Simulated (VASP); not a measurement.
# YSe (Fm-3m) in VASP: a series of runs, part 2 of 3

VASP 6.6.1.

### Step 3. Single point, PBEsol (strain -0.030 along x and y, -0.015 along z, atoms carried along)

The input, INCAR:

```
ALGO     = Normal         # electronic algorithm
EDIFF    = 1E-6           # SCF threshold, eV
ENCUT    = 520            # plane-wave cutoff, eV
GGA      = PS             # functional
ISIF     = 2              # what is computed and relaxed
ISMEAR   = 0              # smearing method
LASPH    = True           # aspherical terms in the spheres
LCHARG   = True           # write CHGCAR
LELF     = True           # ELF
LREAL    = False          # projectors in reciprocal space
LVHAR    = True         
LWAVE    = False          # write WAVECAR
NBANDS   = 16             # bands
NELM     = 100            # most SCF steps
PREC     = Accurate       # precision mode
SIGMA    = 0.15           # smearing width, eV
```

The input, KPOINTS:

```
k-points
0
Gamma
  14 14 14
```

The input, POSCAR:

```
YSe
1.0
    0.0000000000      2.7887500000      2.8318750000
    2.7887500000      0.0000000000      2.8318750000
    2.7887500000      2.7887500000      0.0000000000
Y Se
1 1
Direct
    0.0000000000      0.0000000000      0.0000000000
    0.5000000000      0.5000000000      0.5000000000
```

Potentials or basis: VASP PAW PBE potentials, release 64 (Y_sv, Se).

The run is started by

```console
> cat potpaw_PBE.64/Y_sv/POTCAR potpaw_PBE.64/Se/POTCAR > POTCAR
> mpirun -np 1 vasp_std > vasp.out
```

OUTCAR:

```text
EDIFF = 1E-6
   ENCUT = 520
   GGA = PS
   ISIF = 2
   ISMEAR = 0
   LASPH = True
   LREAL = False
   NELM = 100
   PREC = Accurate

 ion  position               nearest neighbor table
   1  0.000  0.000  0.000-   2 2.79   2 2.79   2 2.79   2 2.79   2 2.83   2 2.83
   2  0.500  0.500  0.500-   1 2.79   1 2.79   1 2.79   1 2.79   1 2.83   1 2.83

  LATTYP: Found a body centered tetragonal cell.
 ALAT       =     3.9438880721
 C/A-ratio  =     1.4360828443

  Lattice vectors:

 A1 = (  -2.7887500000,   0.0000000000,   2.8318750000)
 A2 = (   2.7887500000,   0.0000000000,   2.8318750000)
 A3 = (   0.0000000000,   2.7887500000,  -2.8318750000)

Analysis of symmetry for initial positions (statically):
=====================================================================
 Subroutine PRICEL returns:
 Original cell was already a primitive cell.

 Routine SETGRP: Setting up the symmetry group for a
 body centered tetragonal supercell.

 Subroutine GETGRP returns: Found 16 space group operations
 (whereof 16 operations were pure point group operations)
 out of a pool of 16 trial point group operations.

The static configuration has the point symmetry D_4h.

Analysis of symmetry for dynamics (positions and initial velocities):
=====================================================================
 Subroutine PRICEL returns:
 Original cell was already a primitive cell.

 Routine SETGRP: Setting up the symmetry group for a
 body centered tetragonal supercell.

 Subroutine GETGRP returns: Found 16 space group operations
 (whereof 16 operations were pure point group operations)
 out of a pool of 16 trial point group operations.

The dynamic configuration has the point symmetry D_4h.

 Subroutine INISYM returns: Found 16 space group operations
 (whereof 16 operations are pure point group operations),
 and found     1 'primitive' translations

----------------------------------------------------------------------------------------

                                     Primitive cell

  volume of cell :      44.0477

  direct lattice vectors                    reciprocal lattice vectors
     0.000000000  2.788750000  2.831875000    -0.179291797  0.179291797  0.176561465
     2.788750000  0.000000000  2.831875000     0.179291797 -0.179291797  0.176561465
     2.788750000  2.788750000  0.000000000     0.179291797  0.179291797 -0.176561465

  length of vectors
     3.974499035  3.974499035  3.943888072     0.308974187  0.308974187  0.308974187

  position of ions in fractional coordinates (direct lattice)
     0.000000000  0.000000000  0.000000000
     0.500000000  0.500000000  0.500000000

  ion indices of the primitive-cell ions
   primitive index   ion index
                 1           1
                 2           2

----------------------------------------------------------------------------------------

 KPOINTS: k-points

Automatic generation of k-mesh.
 Grid dimensions read from file:
 generate k-points for:   14   14   14

 Generating k-lattice:

  Cartesian coordinates                     Fractional coordinates (reciprocal lattice)
    -0.012806557  0.012806557  0.012611533     0.071428571  0.000000000  0.000000000
     0.012806557 -0.012806557  0.012611533     0.000000000  0.071428571  0.000000000
     0.012806557  0.012806557 -0.012611533    -0.000000000 -0.000000000  0.071428571

  Length of vectors
     0.022069585  0.022069585  0.022069585

  Shift w.r.t. Gamma in fractional coordinates (k-lattice)
     0.000000000  0.000000000  0.000000000

 Subroutine IBZKPT returns following result:
 ===========================================

 Found    244 irreducible k-points:

 Following reciprocal coordinates:
            Coordinates               Weight
  0.000000  0.000000  0.000000      1.000000
  0.071429  0.000000  0.000000      8.000000
  0.142857  0.000000  0.000000      8.000000
  0.214286  0.000000  0.000000      8.000000
  0.285714  0.000000  0.000000      8.000000
  0.357143  0.000000  0.000000      8.000000
[... 16 lines left out ...]
  0.214286  0.142857  0.000000      8.000000
  0.285714  0.142857  0.000000      8.000000
 [... further k-points ...]
   k-points           NKPTS =    244   k-points in BZ     NKDIM =    244   number of bands    NBANDS=     16
   number of dos      NEDOS =    301   number of ions     NIONS =      2
   total plane-waves  NPLWV =  27000
   dimension x,y,z NGX =    30 NGY =   30 NGZ =   30
   dimension x,y,z NGXF=    60 NGYF=   60 NGZF=   60
   ions per type =               1   1
   NGX,Y,Z   is equivalent  to a cutoff of  12.55, 12.55, 12.65 a.u.
   NGXF,Y,Z  is equivalent  to a cutoff of  25.10, 25.10, 25.29 a.u.
 SYSTEM =  unknown system
   PREC   = accura    normal or accurate (medium, high low for compatibility)
   ISTART =      0    job   : 0-new  1-cont  2-samecut
   ICHARG =      2    charge: 1-file 2-atom 10-const
   ISPIN  =      1    spin polarized calculation?
   LNONCOLLINEAR =      F non collinear calculations
   LSORBIT =      F    spin-orbit coupling
   LASPH  =      T    aspherical Exc in radial PAW
   ENCUT  =  520.0 eV  38.22 Ry    6.18 a.u.   7.39  7.39  7.33*2*pi/ulx,y,z
   NELM   =    100;   NELMIN=  2; NELMDL= -5     # of ELM steps
   EDIFF  = 0.1E-05   stopping-criterion for ELM
   LREAL  =      F    real-space projection
   EDIFFG = 0.1E-04   stopping-criterion for IOM
   NSW    =      0    number of steps for IOM
   IBRION =     -1    ionic relax: 0-MD 1-quasi-New 2-CG
   NFREE  =      0    steps in history (QN), initial steepest desc. (CG)
   ISIF   =      2    stress and relaxation
   ISYM   =      2    0-nonsym 1-usesym 2-fastsym
   POTIM  = 0.5000    time-step for ionic-motion
   TEBEG  =    0.0;   TEEND  =   0.0 temperature during run
   PSTRESS=    0.0 pullay stress
   NELECT =      17.0000    total number of electrons
   NUPDOWN=      -1.0000    fix difference up-down
   EMIN   =  10.00;   EMAX   =-10.00  energy-range for DOS
   EFERMI =   0.00;   METHOD = LEGACY
   ISMEAR =     0;   SIGMA  =   0.15  broadening in eV -4-tet -1-fermi 0-gaus
   EFERMI_NEDOS =   21; number of points for ismear=-14 and -15
   IALGO  =     38    algorithm
   IMIX   =      4    mixing-type and parameters
     AMIX     =   0.40;   BMIX     =  1.00
     AMIX_MAG =   1.60;   BMIX_MAG =  1.00
  volume/ion in A,a.u.               =      22.02       148.62
  Fermi-wavevector in a.u.,A,eV,Ry     =   1.191928  2.252418 19.329696  1.420693
  Thomas-Fermi vector in A             =   2.327978
   LORBIT       =      0    0 simple, 1 ext, 2 COOP (PROOUT), +10 PAW based schemes
   GGA     = PS    functional components
   LHFCALC =     F    Hartree Fock is set to
   AEXX    =    0.0000 exact exchange contribution
   IVDW    =     0    specifies the selected vdW correction
   LEPSILON=     F    determine dielectric tensor
   LRPA    =     F    only Hartree local field effects (RPA)
 non-spin polarized calculation
 Gauss-broadening in eV      SIGMA  =   0.15
  energy-cutoff  :      520.00
  volume of cell :       44.05
 maximum number of plane-waves:      1227
 NGX is ok and might be reduce to    30
   NGX = 15   NGY = 15   NGZ = 15

 number of electron      16.9999999 magnetization

 Free energy of the ion-electron system (eV)
  ---------------------------------------------------
  ext. energy  EPLUGINS =         0.00000000
  ---------------------------------------------------
  free energy    TOTEN  =       -14.35836759 eV

  energy without entropy =      -14.34654213  energy(sigma->0) =      -14.35245486

 E-fermi :   6.3642     XC(G=0): -10.6615

 val. band max:        6.3578732482   @ k =   0.5000   0.2143   0.0000
 cond. band min:       6.3667034452   @ k =  -0.4286   0.0714   0.2857
 fundamental gap:      0.0088301970
 Fermi energy:         6.3642151744

 k-point     1 :       0.0000    0.0000    0.0000
  band No.  band energies     occupation
      1     -36.9459      2.00000
      2     -16.9514      2.00000
      3     -16.9514      2.00000
      4     -16.9459      2.00000
      5      -9.0030      2.00000
      6       3.4007      2.00000
[... 8 lines left out ...]
     15      12.5658      0.00000
     16      19.0584      0.00000
[... 419 lines left out ...]
 k-point    24 :       0.2857    0.1429    0.0000
  band No.  band energies     occupation
      1     -36.9322      2.00000
      2     -17.1341      2.00000
      3     -16.9861      2.00000
      4     -16.9798      2.00000
      5      -8.4039      2.00000
      6       0.7227      2.00000
[... 8 lines left out ...]
     15      14.1767      0.00000
     16      15.1229      0.00000

 [... further k-points ...]

------------------------ aborting loop because EDIFF is reached ----------------------------------------

  FORCE on cell =-STRESS in cart. coord.  units (eV):
  Direction    XX          YY          ZZ          XY          YZ          ZX
  --------------------------------------------------------------------------------------
  -------------------------------------------------------------------------------------
  Total        1.5598474      1.5598474      0.5510846      0.0000000      0.0000000      0.0000000
  in kB       56.7374030     56.7374030     20.0449779      0.0000000      0.0000000      0.0000000
  external PRESSURE =      44.5065946 kB  Pullay stress =       0.0000000 kB

 VOLUME and BASIS-vectors are now :
 -----------------------------------------------------------------------------
  energy-cutoff  :      520.00
  volume of cell :       44.05
      direct lattice vectors                 reciprocal lattice vectors
     0.000000000  2.788750000  2.831875000    -0.179291797  0.179291797  0.176561465
     2.788750000  0.000000000  2.831875000     0.179291797 -0.179291797  0.176561465
     2.788750000  2.788750000  0.000000000     0.179291797  0.179291797 -0.176561465

 POSITION                                       TOTAL-FORCE (eV/Angst)
 -----------------------------------------------------------------------------------
      0.00000      0.00000      0.00000         0.000000      0.000000      0.000000
      2.78875      2.78875      2.83188        -0.000000     -0.000000      0.000000
 -----------------------------------------------------------------------------------
    total drift:                               -0.000000      0.000000      0.000000

  FREE ENERGIE OF THE ION-ELECTRON SYSTEM (eV)
  ---------------------------------------------------
  free  energy   TOTEN  =       -14.3583675948 eV

  energy  without entropy=      -14.3465421341  energy(sigma->0) =      -14.35245486
```

Run time: 2.4 min. Hardware: 1 thread of Intel Xeon Platinum 8488C (Sapphire Rapids), shared host; peak memory 0.34 GiB.

Results:

```
Free energy            : -14.3584 eV
Pressure               : 4.5 GPa
Band gap on the k mesh : none (metal or under the smearing width)
```

Levels at points of the mesh, in eV from the Fermi level:
```tsv
k point	band 5	band 6	band 7	band 8	band 9	band 10	band 11	band 12	band 13	band 14
(0.00, 0.00, 0.00)	-15.37	-2.96	-2.91	-2.91	-0.35	-0.21	-0.21	0.52	0.65	1.22
(0.50, 0.00, 0.00)	-14.07	-7.10	-5.02	-5.02	1.84	2.48	2.53	2.64	5.76	5.94
(0.50, 0.50, 0.00)	-14.71	-5.56	-3.78	-3.78	-2.36	1.78	2.88	3.50	3.50	3.86
(0.50, 0.00, 0.50)	-14.69	-5.46	-3.86	-3.85	-2.36	1.83	2.85	3.43	3.54	3.92
```

Caveat: the PAW data sets were made with another functional, which shifts forces and pressure a little.

### Step 4. Single point, PBEsol (strain -0.030 along x and y, +0.000 along z, atoms carried along)

The input, INCAR:

```
SYSTEM = YSe
PREC = Accurate
ENCUT = 520
EDIFF = 1E-6
ISMEAR = 0
SIGMA = 0.15
LREAL = .False.
LASPH = .True.
NELM = 60
ALGO = Normal
ISIF = 2
LWAVE = .False.
LCHARG = .True.
GGA = PS
LELF = .True.
LVHAR = .True.
NBANDS = 16
```

The input, KPOINTS:

```
Automatic mesh
0
Gamma
  14 14 14
  0 0 0
```

The input, POSCAR:

```
YSe
1.0
    0.0000000000      2.7887500000      2.8750000000
    2.7887500000      0.0000000000      2.8750000000
    2.7887500000      2.7887500000      0.0000000000
Y Se
1 1
Direct
    0.0000000000      0.0000000000      0.0000000000
    0.5000000000      0.5000000000      0.5000000000
```

The run is started by

```console
> cat potpaw_PBE.64/Y_sv/POTCAR potpaw_PBE.64/Se/POTCAR > POTCAR
> mpirun -np 1 vasp_std > vasp.out
```

It took 2.5 min on 1 thread of Intel Xeon Platinum 8488C (Sapphire Rapids), shared host; peak memory 0.34 GiB.

The run converged. Its results:

| Property | Result |
| --- | --- |
| Free energy | -14.3595 eV |
| Pressure | 3.1 GPa |
| Band gap on the k mesh | none (metal or under the smearing width) |

Stress tensor (GPa, compression positive):
```
 5.30  0.00  0.00
 0.00  5.30  0.00
 0.00  0.00 -1.37
```

Levels at points of the mesh, in eV from the Fermi level:
| k point | band 6 | band 7 | band 8 | band 9 | band 10 | band 11 | band 12 | band 13 |
| --- | --- | --- | --- | --- | --- | --- | --- | --- |
| (0.00, 0.00, 0.00) | -3.00 | -2.92 | -2.92 | -0.43 | -0.16 | -0.16 | 0.37 | 0.67 |
| (0.50, 0.00, 0.00) | -7.05 | -4.99 | -4.99 | 1.79 | 2.41 | 2.50 | 2.60 | 5.63 |
| (0.50, 0.50, 0.00) | -5.60 | -3.75 | -3.75 | -2.31 | 1.72 | 2.81 | 3.43 | 3.43 |
| (0.50, 0.00, 0.50) | -5.43 | -3.90 | -3.87 | -2.31 | 1.78 | 2.77 | 3.29 | 3.52 |

Caveat: the PAW data sets were made with another functional, which shifts forces and pressure a little.

(Part 2 of 3 ends here.)
